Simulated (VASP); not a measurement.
# V2P (Pnma) in VASP: single point with PBEsol

Aim: the single point of V2P with PBEsol.

Program: VASP 6.6.1. These are calculated values, not measurements. Logs are shortened: lines on timing, memory, paths and dates and some standing lists are left out, and cuts for length are marked.

## Step 1: The cell of the first run

The structure is orthorhombic, space group Pnma (No. 62). The conventional cell has a = 6.120 Å, b = 3.227 Å, c = 7.487 Å, α = 90.00°, β = 90.00°, γ = 90.00°. V (site symmetry m) has 5 P at 2.42 to 2.65 Å and 12 V at 2.66 to 3.30 Å within 3.4 Å. Within 3.0 Å of V (site symmetry m) lie 4 P at 2.31 to 2.45 Å and 8 V at 2.50 to 3.00 Å. Within 3.0 Å of P (site symmetry m) lie 9 V at 2.31 to 2.65 Å.

## Step 2: Single point, PBEsol

INCAR reads:

```
SYSTEM = V2P
PREC     = Accurate       ! precision mode
ENCUT    = 520            ! plane-wave cutoff, eV
EDIFF    = 1E-6           ! SCF threshold, eV
ISMEAR   = -1             ! smearing method
SIGMA    = 0.05           ! smearing width, eV
LREAL    = .FALSE.        ! projectors in reciprocal space
LASPH    = .TRUE.         ! aspherical terms in the spheres
NELM     = 60             ! most SCF steps
ALGO     = Normal         ! electronic algorithm
ISIF     = 2              ! what is computed and relaxed
LWAVE    = .FALSE.        ! write WAVECAR
LCHARG   = .FALSE.        ! write CHGCAR
GGA      = PS             ! functional
NBANDS   = 74             ! bands
```

KPOINTS reads:

```
Automatic mesh
0
G
  7 12 5
  0 0 0
```

POSCAR reads:

```
V2P
1.0
    6.1201781529      0.0000000000      0.0000000000
    0.0000000000      3.2267336767      0.0000000000
    0.0000000000      0.0000000000      7.4868546679
V P
8 4
Direct
    0.5408956653      0.7500000000      0.8330184618
    0.4591043347      0.2500000000      0.1669815382
    0.0408956653      0.7500000000      0.6669815382
    0.9591043347      0.2500000000      0.3330184618
    0.8611364558      0.2500000000      0.9409400850
    0.1388635442      0.7500000000      0.0590599150
    0.3611364558      0.2500000000      0.5590599150
    0.6388635442      0.7500000000      0.4409400850
    0.2482918224      0.2500000000      0.8579637962
    0.7517081776      0.7500000000      0.1420362038
    0.7482918224      0.2500000000      0.6420362038
    0.2517081776      0.7500000000      0.3579637962
```

Potentials or basis: VASP PAW PBE potentials, release 64 (V_sv, P).

Run with:

```
cat potpaw_PBE.64/V_sv/POTCAR potpaw_PBE.64/P/POTCAR > POTCAR
mpirun -np 1 vasp_std > vasp.out
```

OUTCAR:

```text
SYSTEM = V2P
   PREC = Accurate
   ENCUT = 520
   EDIFF = 1E-6
   ISMEAR = -1
   LREAL = .FALSE.
   LASPH = .TRUE.
   NELM = 60
   ISIF = 2
   GGA = PS

 ion  position               nearest neighbor table
   1  0.541  0.750  0.833-   9 2.42   9 2.42  11 2.50  11 2.50  10 2.65   5 2.66   5 2.66   7 2.83
                             7 2.83
   2  0.459  0.250  0.167-  10 2.42  10 2.42  12 2.50  12 2.50   9 2.65   6 2.66   6 2.66   8 2.83
                             8 2.83
   3  0.041  0.750  0.667-  11 2.42  11 2.42   9 2.50   9 2.50  12 2.65   7 2.66   7 2.66   5 2.83
                             5 2.83
   4  0.959  0.250  0.333-  12 2.42  12 2.42  10 2.50  10 2.50  11 2.65   8 2.66   8 2.66   6 2.83
                             6 2.83
   5  0.861  0.250  0.941-  10 2.31  10 2.31  11 2.34   9 2.45   6 2.50   6 2.50   1 2.66   1 2.66
                             3 2.83   3 2.83
   6  0.139  0.750  0.059-   9 2.31   9 2.31  12 2.34  10 2.45   5 2.50   5 2.50   2 2.66   2 2.66
                             4 2.83   4 2.83
   7  0.361  0.250  0.559-  12 2.31  12 2.31   9 2.34  11 2.45   8 2.50   8 2.50   3 2.66   3 2.66
                             1 2.83   1 2.83
   8  0.639  0.750  0.441-  11 2.31  11 2.31  10 2.34  12 2.45   7 2.50   7 2.50   4 2.66   4 2.66
                             2 2.83   2 2.83
   9  0.248  0.250  0.858-   6 2.31   6 2.31   7 2.34   1 2.42   1 2.42   5 2.45   3 2.50   3 2.50
                             2 2.65
  10  0.752  0.750  0.142-   5 2.31   5 2.31   8 2.34   2 2.42   2 2.42   6 2.45   4 2.50   4 2.50
                             1 2.65
  11  0.748  0.250  0.642-   8 2.31   8 2.31   5 2.34   3 2.42   3 2.42   7 2.45   1 2.50   1 2.50
                             4 2.65
  12  0.252  0.750  0.358-   7 2.31   7 2.31   6 2.34   4 2.42   4 2.42   8 2.45   2 2.50   2 2.50
                             3 2.65

  LATTYP: Found a simple orthorhombic cell.
 ALAT       =     3.2267336767
 B/A-ratio  =     1.8967100375
 C/A-ratio  =     2.3202580126

  Lattice vectors:

 A1 = (   0.0000000000,  -3.2267336767,   0.0000000000)
 A2 = (   6.1201781529,   0.0000000000,   0.0000000000)
 A3 = (   0.0000000000,   0.0000000000,   7.4868546679)

Analysis of symmetry for initial positions (statically):
=====================================================================
 Subroutine PRICEL returns:
 Original cell was already a primitive cell.

 Routine SETGRP: Setting up the symmetry group for a
 simple orthorhombic supercell.

 Subroutine GETGRP returns: Found  8 space group operations
 (whereof  2 operations were pure point group operations)
 out of a pool of  8 trial point group operations.

The static configuration has the point symmetry S_2 .
 The point group associated with its full space group is D_2h.

Analysis of symmetry for dynamics (positions and initial velocities):
=====================================================================
 Subroutine PRICEL returns:
 Original cell was already a primitive cell.

 Routine SETGRP: Setting up the symmetry group for a
 simple orthorhombic supercell.

 Subroutine GETGRP returns: Found  8 space group operations
 (whereof  2 operations were pure point group operations)
 out of a pool of  8 trial point group operations.

The dynamic configuration has the point symmetry S_2 .
 The point group associated with its full space group is D_2h.

 Subroutine INISYM returns: Found  8 space group operations
 (whereof  2 operations are pure point group operations),
 and found     1 'primitive' translations

----------------------------------------------------------------------------------------

                                     Primitive cell

  volume of cell :     147.8518

  direct lattice vectors                    reciprocal lattice vectors
     6.120178153  0.000000000  0.000000000     0.163393936  0.000000000  0.000000000
     0.000000000  3.226733677  0.000000000     0.000000000  0.309910919  0.000000000
     0.000000000  0.000000000  7.486854668     0.000000000  0.000000000  0.133567438

  length of vectors
     6.120178153  3.226733677  7.486854668     0.163393936  0.309910919  0.133567438

  position of ions in fractional coordinates (direct lattice)
     0.540895665  0.750000000  0.833018462
     0.459104335  0.250000000  0.166981538
[... 35 lines left out ...]

  Cartesian coordinates                     Fractional coordinates (reciprocal lattice)
     0.023341991  0.000000000  0.000000000     0.142857143  0.000000000  0.000000000
     0.000000000  0.025825910  0.000000000     0.000000000  0.083333333  0.000000000
     0.000000000  0.000000000  0.026713488     0.000000000  0.000000000  0.200000000

  Length of vectors
     0.023341991  0.025825910  0.026713488

  Shift w.r.t. Gamma in fractional coordinates (k-lattice)
     0.000000000  0.000000000  0.000000000

 Subroutine IBZKPT returns following result:
 ===========================================

 Found     84 irreducible k-points:

 Following reciprocal coordinates:
            Coordinates               Weight
  0.000000  0.000000  0.000000      1.000000
  0.142857  0.000000  0.000000      2.000000
  0.285714  0.000000  0.000000      2.000000
  0.428571  0.000000  0.000000      2.000000
  0.000000  0.083333  0.000000      2.000000
  0.142857  0.083333  0.000000      4.000000
[... 16 lines left out ...]
  0.285714  0.416667  0.000000      4.000000
  0.428571  0.416667  0.000000      4.000000
 [... further k-points ...]
   k-points           NKPTS =     84   k-points in BZ     NKDIM =     84   number of bands    NBANDS=     74
   number of dos      NEDOS =    301   number of ions     NIONS =     12
   total plane-waves  NPLWV =  64512
   dimension x,y,z NGX =    48 NGY =   24 NGZ =   56
   dimension x,y,z NGXF=    96 NGYF=   48 NGZF=  112
   ions per type =               8   4
   NGX,Y,Z   is equivalent  to a cutoff of  13.04, 12.37, 12.43 a.u.
   NGXF,Y,Z  is equivalent  to a cutoff of  26.08, 24.73, 24.87 a.u.
 SYSTEM =  V2P
   PREC   = accura    normal or accurate (medium, high low for compatibility)
   ISTART =      0    job   : 0-new  1-cont  2-samecut
   ICHARG =      2    charge: 1-file 2-atom 10-const
   ISPIN  =      1    spin polarized calculation?
   LNONCOLLINEAR =      F non collinear calculations
   LSORBIT =      F    spin-orbit coupling
   LASPH  =      T    aspherical Exc in radial PAW
   ENCUT  =  520.0 eV  38.22 Ry    6.18 a.u.  11.38  6.00 13.92*2*pi/ulx,y,z
   NELM   =     60;   NELMIN=  2; NELMDL= -5     # of ELM steps
   EDIFF  = 0.1E-05   stopping-criterion for ELM
   LREAL  =      F    real-space projection
   EDIFFG = 0.1E-04   stopping-criterion for IOM
   NSW    =      0    number of steps for IOM
   IBRION =     -1    ionic relax: 0-MD 1-quasi-New 2-CG
   NFREE  =      0    steps in history (QN), initial steepest desc. (CG)
   ISIF   =      2    stress and relaxation
   ISYM   =      2    0-nonsym 1-usesym 2-fastsym
   POTIM  = 0.5000    time-step for ionic-motion
   TEBEG  =    0.0;   TEEND  =   0.0 temperature during run
   PSTRESS=    0.0 pullay stress
   NELECT =     124.0000    total number of electrons
   NUPDOWN=      -1.0000    fix difference up-down
   EMIN   =  10.00;   EMAX   =-10.00  energy-range for DOS
   EFERMI =   0.00;   METHOD = LEGACY
   ISMEAR =    -1;   SIGMA  =   0.05  broadening in eV -4-tet -1-fermi 0-gaus
   EFERMI_NEDOS =   21; number of points for ismear=-14 and -15
   IALGO  =     38    algorithm
   IMIX   =      4    mixing-type and parameters
     AMIX     =   0.40;   BMIX     =  1.00
     AMIX_MAG =   1.60;   BMIX_MAG =  1.00
  volume/ion in A,a.u.               =      12.32        83.15
  Fermi-wavevector in a.u.,A,eV,Ry     =   1.543855  2.917463 32.429330  2.383488
  Thomas-Fermi vector in A             =   2.649459
   LORBIT       =      0    0 simple, 1 ext, 2 COOP (PROOUT), +10 PAW based schemes
   GGA     = PS    functional components
   LHFCALC =     F    Hartree Fock is set to
   AEXX    =    0.0000 exact exchange contribution
   IVDW    =     0    specifies the selected vdW correction
   LEPSILON=     F    determine dielectric tensor
   LRPA    =     F    only Hartree local field effects (RPA)
 non-spin polarized calculation
  energy-cutoff  :      520.00
  volume of cell :      147.85
 maximum number of plane-waves:      4018
 NGX is ok and might be reduce to    48
   NGX = 23   NGY = 11   NGZ = 27

 number of electron     123.9999974 magnetization

 Free energy of the ion-electron system (eV)
  ---------------------------------------------------
  ext. energy  EPLUGINS =         0.00000000
  ---------------------------------------------------
  free energy    TOTEN  =      -110.59042120 eV

  energy without entropy =     -110.51618816  energy(sigma->0) =     -110.55330468

 E-fermi :  11.6442     XC(G=0): -13.0665

 val. band max:       11.6401827123   @ k =   0.4286   0.0833   0.2000
 cond. band min:      11.6499934535   @ k =   0.4286   0.0000   0.0000
 fundamental gap:      0.0098107413
 Fermi energy:        11.6442458331

 k-point     1 :       0.0000    0.0000    0.0000
  band No.  band energies     occupation
      1     -52.6318      2.00000
      2     -52.6180      2.00000
      3     -52.6111      2.00000
      4     -52.6031      2.00000
      5     -52.2885      2.00000
      6     -52.2798      2.00000
[... 1837 lines left out ...]
     73      13.0841      0.00000
     74      13.1416      0.00000

 [... further k-points ...]

------------------------ aborting loop because EDIFF is reached ----------------------------------------

  FORCE on cell =-STRESS in cart. coord.  units (eV):
  Direction    XX          YY          ZZ          XY          YZ          ZX
  --------------------------------------------------------------------------------------
  -------------------------------------------------------------------------------------
  Total        0.2018314      0.2219680      0.2647554      0.0000000      0.0000000      0.0000000
  in kB        2.1871207      2.4053286      2.8689890      0.0000000      0.0000000      0.0000000
  external PRESSURE =       2.4871461 kB  Pullay stress =       0.0000000 kB

 VOLUME and BASIS-vectors are now :
 -----------------------------------------------------------------------------
  energy-cutoff  :      520.00
  volume of cell :      147.85
      direct lattice vectors                 reciprocal lattice vectors
     6.120178153  0.000000000  0.000000000     0.163393936  0.000000000  0.000000000
     0.000000000  3.226733677  0.000000000     0.000000000  0.309910919  0.000000000
     0.000000000  0.000000000  7.486854668     0.000000000  0.000000000  0.133567438

 POSITION                                       TOTAL-FORCE (eV/Angst)
 -----------------------------------------------------------------------------------
      3.31038      2.42005      6.23669        -0.000567     -0.000000      0.000872
      2.80980      0.80668      1.25017         0.000567      0.000000     -0.000872
      0.25029      2.42005      4.99359        -0.000567      0.000000     -0.000872
      5.86989      0.80668      2.49326         0.000567      0.000000      0.000872
      5.27031      0.80668      7.04468         0.001656      0.000000     -0.002998
      0.84987      2.42005      0.44217        -0.001656      0.000000      0.002998
      2.21022      0.80668      4.18560         0.001656     -0.000000      0.002998
      3.90996      2.42005      3.30125        -0.001656      0.000000     -0.002998
      1.51959      0.80668      6.42345         0.004897     -0.000000     -0.001788
      4.60059      2.42005      1.06340        -0.004897      0.000000      0.001788
      4.57968      0.80668      4.80683         0.004897      0.000000      0.001788
      1.54050      2.42005      2.68002        -0.004897     -0.000000     -0.001788
 -----------------------------------------------------------------------------------
    total drift:                                0.000000     -0.000000      0.000000

  FREE ENERGIE OF THE ION-ELECTRON SYSTEM (eV)
  ---------------------------------------------------
  free  energy   TOTEN  =      -110.5904211989 eV

  energy  without entropy=     -110.5161881572  energy(sigma->0) =     -110.55330468
```

Run time: 7.4 min. Hardware: 1 thread of Intel Xeon 6975P-C (Granite Rapids), shared host; peak memory 0.69 GiB.

Results:

- Free energy: -110.5904 eV
- Pressure: 0.2 GPa
- Largest force: 0.005 eV/Å
- Band gap on the k mesh: zero (bands 62 and 63 overlap by 0.67 eV)

Forces on the atoms (eV/Å):
```
V   -0.001  0.000  0.001
V    0.001  0.000 -0.001
V   -0.001  0.000 -0.001
V    0.001  0.000  0.001
V    0.002  0.000 -0.003
V   -0.002  0.000  0.003
V    0.002  0.000  0.003
V   -0.002  0.000 -0.003
P    0.005  0.000 -0.002
P   -0.005  0.000  0.002
P    0.005  0.000  0.002
P   -0.005  0.000 -0.002
```

Caveat: the PAW data sets were made with another functional, which shifts forces and pressure a little.
